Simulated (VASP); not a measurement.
# SrSbO3 (Pm-3m) in VASP: a series of runs, part 2 of 2

VASP 6.6.1. Earlier steps stand in the parts before.

### Step 3. Single point, PBEsol

The input, INCAR:

```
PREC = Accurate
ENCUT = 520
EDIFF = 1E-7
ISMEAR = -1
SIGMA = 0.1
LREAL = F
LASPH = T
NELM = 60
ALGO = Normal
ISIF = 2
LWAVE = F
LCHARG = F
GGA = PS
NBANDS = 24
```

The input, KPOINTS:

```
regular mesh
0
Gamma
  6 6 6
```

The input, POSCAR:

```
SrSbO3
1.0
    4.2086720000      0.0000000000      0.0000000000
    0.0000000000      4.2086720000      0.0000000000
    0.0000000000      0.0000000000      4.2086720000
Sr Sb O
1 1 3
Direct
    0.0000000000      0.0000000000      0.0000000000
    0.5000000000      0.5000000000      0.5000000000
    0.5000000000      0.5000000000      0.0000000000
    0.5000000000      0.0000000000      0.5000000000
    0.0000000000      0.5000000000      0.5000000000
```

Potentials or basis: VASP PAW PBE potentials, release 64 (Sr_sv, Sb, O).

On the command line:

```
cat potpaw_PBE.64/Sr_sv/POTCAR potpaw_PBE.64/Sb/POTCAR potpaw_PBE.64/O/POTCAR > POTCAR
mpirun -np 1 vasp_std > vasp.out
```

OUTCAR:

```text
PREC = Accurate
   ENCUT = 520
   EDIFF = 1E-7
   ISMEAR = -1
   LREAL = F
   LASPH = T
   NELM = 60
   ISIF = 2
   GGA = PS

 ion  position               nearest neighbor table
   1  0.000  0.000  0.000-   3 2.98   4 2.98   5 2.98   4 2.98   5 2.98   3 2.98   5 2.98   5 2.98
                             3 2.98   4 2.98   4 2.98   3 2.98   2 3.64   2 3.64   2 3.64   2 3.64
   2  0.500  0.500  0.500-   3 2.10   4 2.10   5 2.10   3 2.10   4 2.10   5 2.10   1 3.64   1 3.64
                             1 3.64   1 3.64   1 3.64   1 3.64   1 3.64   1 3.64
   3  0.500  0.500  0.000-   2 2.10   2 2.10   1 2.98   1 2.98   1 2.98   1 2.98
   4  0.500  0.000  0.500-   2 2.10   2 2.10   1 2.98   1 2.98   1 2.98   1 2.98
   5  0.000  0.500  0.500-   2 2.10   2 2.10   1 2.98   1 2.98   1 2.98   1 2.98

  LATTYP: Found a simple cubic cell.
 ALAT       =     4.2086720000

  Lattice vectors:

 A1 = (   4.2086720000,   0.0000000000,   0.0000000000)
 A2 = (   0.0000000000,   4.2086720000,   0.0000000000)
 A3 = (   0.0000000000,   0.0000000000,   4.2086720000)

Analysis of symmetry for initial positions (statically):
=====================================================================
 Subroutine PRICEL returns:
 Original cell was already a primitive cell.

 Routine SETGRP: Setting up the symmetry group for a
 simple cubic supercell.

 Subroutine GETGRP returns: Found 48 space group operations
 (whereof 48 operations were pure point group operations)
 out of a pool of 48 trial point group operations.

The static configuration has the point symmetry O_h .

Analysis of symmetry for dynamics (positions and initial velocities):
=====================================================================
 Subroutine PRICEL returns:
 Original cell was already a primitive cell.

 Routine SETGRP: Setting up the symmetry group for a
 simple cubic supercell.

 Subroutine GETGRP returns: Found 48 space group operations
 (whereof 48 operations were pure point group operations)
 out of a pool of 48 trial point group operations.

The dynamic configuration has the point symmetry O_h .

 Subroutine INISYM returns: Found 48 space group operations
 (whereof 48 operations are pure point group operations),
 and found     1 'primitive' translations

----------------------------------------------------------------------------------------

                                     Primitive cell

  volume of cell :      74.5479

  direct lattice vectors                    reciprocal lattice vectors
     4.208672000  0.000000000  0.000000000     0.237604641  0.000000000  0.000000000
     0.000000000  4.208672000  0.000000000     0.000000000  0.237604641  0.000000000
     0.000000000  0.000000000  4.208672000     0.000000000  0.000000000  0.237604641

  length of vectors
     4.208672000  4.208672000  4.208672000     0.237604641  0.237604641  0.237604641

  position of ions in fractional coordinates (direct lattice)
     0.000000000  0.000000000  0.000000000
     0.500000000  0.500000000  0.500000000
     0.500000000  0.500000000  0.000000000
     0.500000000  0.000000000  0.500000000
     0.000000000  0.500000000  0.500000000

  ion indices of the primitive-cell ions
   primitive index   ion index
[... 29 lines left out ...]

 Found     20 irreducible k-points:

 Following reciprocal coordinates:
            Coordinates               Weight
  0.000000  0.000000  0.000000      1.000000
  0.166667  0.000000  0.000000      6.000000
  0.333333  0.000000  0.000000      6.000000
  0.500000  0.000000  0.000000      3.000000
  0.166667  0.166667  0.000000     12.000000
  0.333333  0.166667  0.000000     24.000000
[... 12 lines left out ...]
  0.500000  0.500000  0.333333      6.000000
  0.500000  0.500000  0.500000      1.000000
   k-points           NKPTS =     20   k-points in BZ     NKDIM =     20   number of bands    NBANDS=     24
   number of dos      NEDOS =    301   number of ions     NIONS =      5
   total plane-waves  NPLWV =  32768
   dimension x,y,z NGX =    32 NGY =   32 NGZ =   32
   dimension x,y,z NGXF=    64 NGYF=   64 NGZF=   64
   ions per type =               1   1   3
   NGX,Y,Z   is equivalent  to a cutoff of  12.64, 12.64, 12.64 a.u.
   NGXF,Y,Z  is equivalent  to a cutoff of  25.28, 25.28, 25.28 a.u.
 SYSTEM =  unknown system
   PREC   = accura    normal or accurate (medium, high low for compatibility)
   ISTART =      0    job   : 0-new  1-cont  2-samecut
   ICHARG =      2    charge: 1-file 2-atom 10-const
   ISPIN  =      1    spin polarized calculation?
   LNONCOLLINEAR =      F non collinear calculations
   LSORBIT =      F    spin-orbit coupling
   LASPH  =      T    aspherical Exc in radial PAW
   ENCUT  =  520.0 eV  38.22 Ry    6.18 a.u.   7.83  7.83  7.83*2*pi/ulx,y,z
   NELM   =     60;   NELMIN=  2; NELMDL= -5     # of ELM steps
   EDIFF  = 0.1E-06   stopping-criterion for ELM
   LREAL  =      F    real-space projection
   EDIFFG = 0.1E-05   stopping-criterion for IOM
   NSW    =      0    number of steps for IOM
   IBRION =     -1    ionic relax: 0-MD 1-quasi-New 2-CG
   NFREE  =      0    steps in history (QN), initial steepest desc. (CG)
   ISIF   =      2    stress and relaxation
   ISYM   =      2    0-nonsym 1-usesym 2-fastsym
   POTIM  = 0.5000    time-step for ionic-motion
   TEBEG  =    0.0;   TEEND  =   0.0 temperature during run
   PSTRESS=    0.0 pullay stress
   NELECT =      33.0000    total number of electrons
   NUPDOWN=      -1.0000    fix difference up-down
   EMIN   =  10.00;   EMAX   =-10.00  energy-range for DOS
   EFERMI =   0.00;   METHOD = LEGACY
   ISMEAR =    -1;   SIGMA  =   0.10  broadening in eV -4-tet -1-fermi 0-gaus
   EFERMI_NEDOS =   21; number of points for ismear=-14 and -15
   IALGO  =     38    algorithm
   IMIX   =      4    mixing-type and parameters
     AMIX     =   0.40;   BMIX     =  1.00
     AMIX_MAG =   1.60;   BMIX_MAG =  1.00
  volume/ion in A,a.u.               =      14.91       100.61
  Fermi-wavevector in a.u.,A,eV,Ry     =   1.247674  2.357762 21.180053  1.556690
  Thomas-Fermi vector in A             =   2.381795
   LORBIT       =      0    0 simple, 1 ext, 2 COOP (PROOUT), +10 PAW based schemes
   GGA     = PS    functional components
   LHFCALC =     F    Hartree Fock is set to
   AEXX    =    0.0000 exact exchange contribution
   IVDW    =     0    specifies the selected vdW correction
   LEPSILON=     F    determine dielectric tensor
   LRPA    =     F    only Hartree local field effects (RPA)
 non-spin polarized calculation
  energy-cutoff  :      520.00
  volume of cell :       74.55
 maximum number of plane-waves:      2028
 NGX is ok and might be reduce to    32
   NGX = 15   NGY = 15   NGZ = 15

 number of electron      32.9999994 magnetization

 Free energy of the ion-electron system (eV)
  ---------------------------------------------------
  ext. energy  EPLUGINS =         0.00000000
  ---------------------------------------------------
  free energy    TOTEN  =       -32.12879326 eV

  energy without entropy =      -32.09441448  energy(sigma->0) =      -32.11160387

 E-fermi :   6.4045     XC(G=0): -10.5618

 val. band max:        6.3432389729   @ k =   0.3333   0.3333   0.0000
 cond. band min:       6.4148716030   @ k =   0.3333   0.3333   0.1667
 fundamental gap:      0.0716326301
 Fermi energy:         6.4045267020

 k-point     1 :       0.0000    0.0000    0.0000
  band No.  band energies     occupation
      1     -29.6989      2.00000
      2     -14.2030      2.00000
      3     -12.0054      2.00000
      4     -12.0054      2.00000
      5     -11.6628      2.00000
      6     -11.6628      2.00000
[... 529 lines left out ...]
     23      12.1308      0.00000
     24      12.1400      0.00000

------------------------ aborting loop because EDIFF is reached ----------------------------------------

  FORCE on cell =-STRESS in cart. coord.  units (eV):
  Direction    XX          YY          ZZ          XY          YZ          ZX
  --------------------------------------------------------------------------------------
  -------------------------------------------------------------------------------------
  Total       -1.6998438     -1.6998438     -1.6998438     -0.0000000      0.0000000     -0.0000000
  in kB      -36.5329165    -36.5329165    -36.5329165     -0.0000000      0.0000000     -0.0000000
  external PRESSURE =     -36.5329165 kB  Pullay stress =       0.0000000 kB

 VOLUME and BASIS-vectors are now :
 -----------------------------------------------------------------------------
  energy-cutoff  :      520.00
  volume of cell :       74.55
      direct lattice vectors                 reciprocal lattice vectors
     4.208672000  0.000000000  0.000000000     0.237604641  0.000000000  0.000000000
     0.000000000  4.208672000  0.000000000     0.000000000  0.237604641  0.000000000
     0.000000000  0.000000000  4.208672000     0.000000000  0.000000000  0.237604641

 POSITION                                       TOTAL-FORCE (eV/Angst)
 -----------------------------------------------------------------------------------
      0.00000      0.00000      0.00000         0.000000      0.000000      0.000000
      2.10434      2.10434      2.10434         0.000000      0.000000      0.000000
      2.10434      2.10434      0.00000         0.000000      0.000000      0.000000
      2.10434      0.00000      2.10434         0.000000      0.000000      0.000000
      0.00000      2.10434      2.10434         0.000000      0.000000      0.000000
 -----------------------------------------------------------------------------------
    total drift:                                0.000000     -0.000000     -0.000000

  FREE ENERGIE OF THE ION-ELECTRON SYSTEM (eV)
  ---------------------------------------------------
  free  energy   TOTEN  =       -32.1287932566 eV

  energy  without entropy=      -32.0944144847  energy(sigma->0) =      -32.11160387
```

stdout:

```text
POSCAR found type information on POSCAR SrSbO
 POSCAR found :  3 types and       5 ions
 scaLAPACK will be used
 -----------------------------------------------------------------------------
|                                                                             |
|                                                                             |
|     You enforced a specific xc type in the INCAR file but a different       |
|     I HOPE YOU KNOW WHAT YOU ARE DOING!                                     |
|                                                                             |
 -----------------------------------------------------------------------------

 LDA part: xc-table for (Slater+PW92), standard interpolation
 POSCAR, INCAR and KPOINTS ok, starting setup
 FFT: planning ... GRIDC
 FFT: planning ... GRID_SOFT
 FFT: planning ... GRID
 WAVECAR not read
 entering main loop
```

Run time: 18 s. Hardware: 1 thread of Intel Xeon Platinum 8488C (Sapphire Rapids), shared host; peak memory 0.19 GiB.

What came out:

- Free energy: -32.1288 eV
- Pressure: -3.7 GPa
- Band gap on the k mesh: zero (an odd number of electrons rules out a gap without spin polarisation)

Levels at points of the mesh, in eV from the Fermi level:
```
           k point  band 13  band 14  band 15  band 16  band 17  band 18  band 19  band 20
(0.00, 0.00, 0.00)    -3.70    -3.70    -3.60    -3.60    -3.60     2.12     2.24     2.24
(0.50, 0.00, 0.00)    -4.04    -4.04    -3.86    -3.86    -0.20     3.36     3.70     4.36
(0.50, 0.50, 0.00)    -4.37    -4.37    -4.20    -2.82     1.95     3.46     3.46     4.10
(0.50, 0.50, 0.50)    -4.18    -2.76    -2.76    -2.76     1.43     1.43     1.43     3.86
```

Caveat: the cell stands under tension; the PAW data sets were made with another functional, which shifts forces and pressure a little; spin-orbit coupling is left out, which moves the levels of the heavy elements; an odd number of electrons without spin polarisation forces a metal; a magnetic or distorted state may lie lower.

The gap in the log of VASP goes by the Fermi energy; the results here count the filled bands.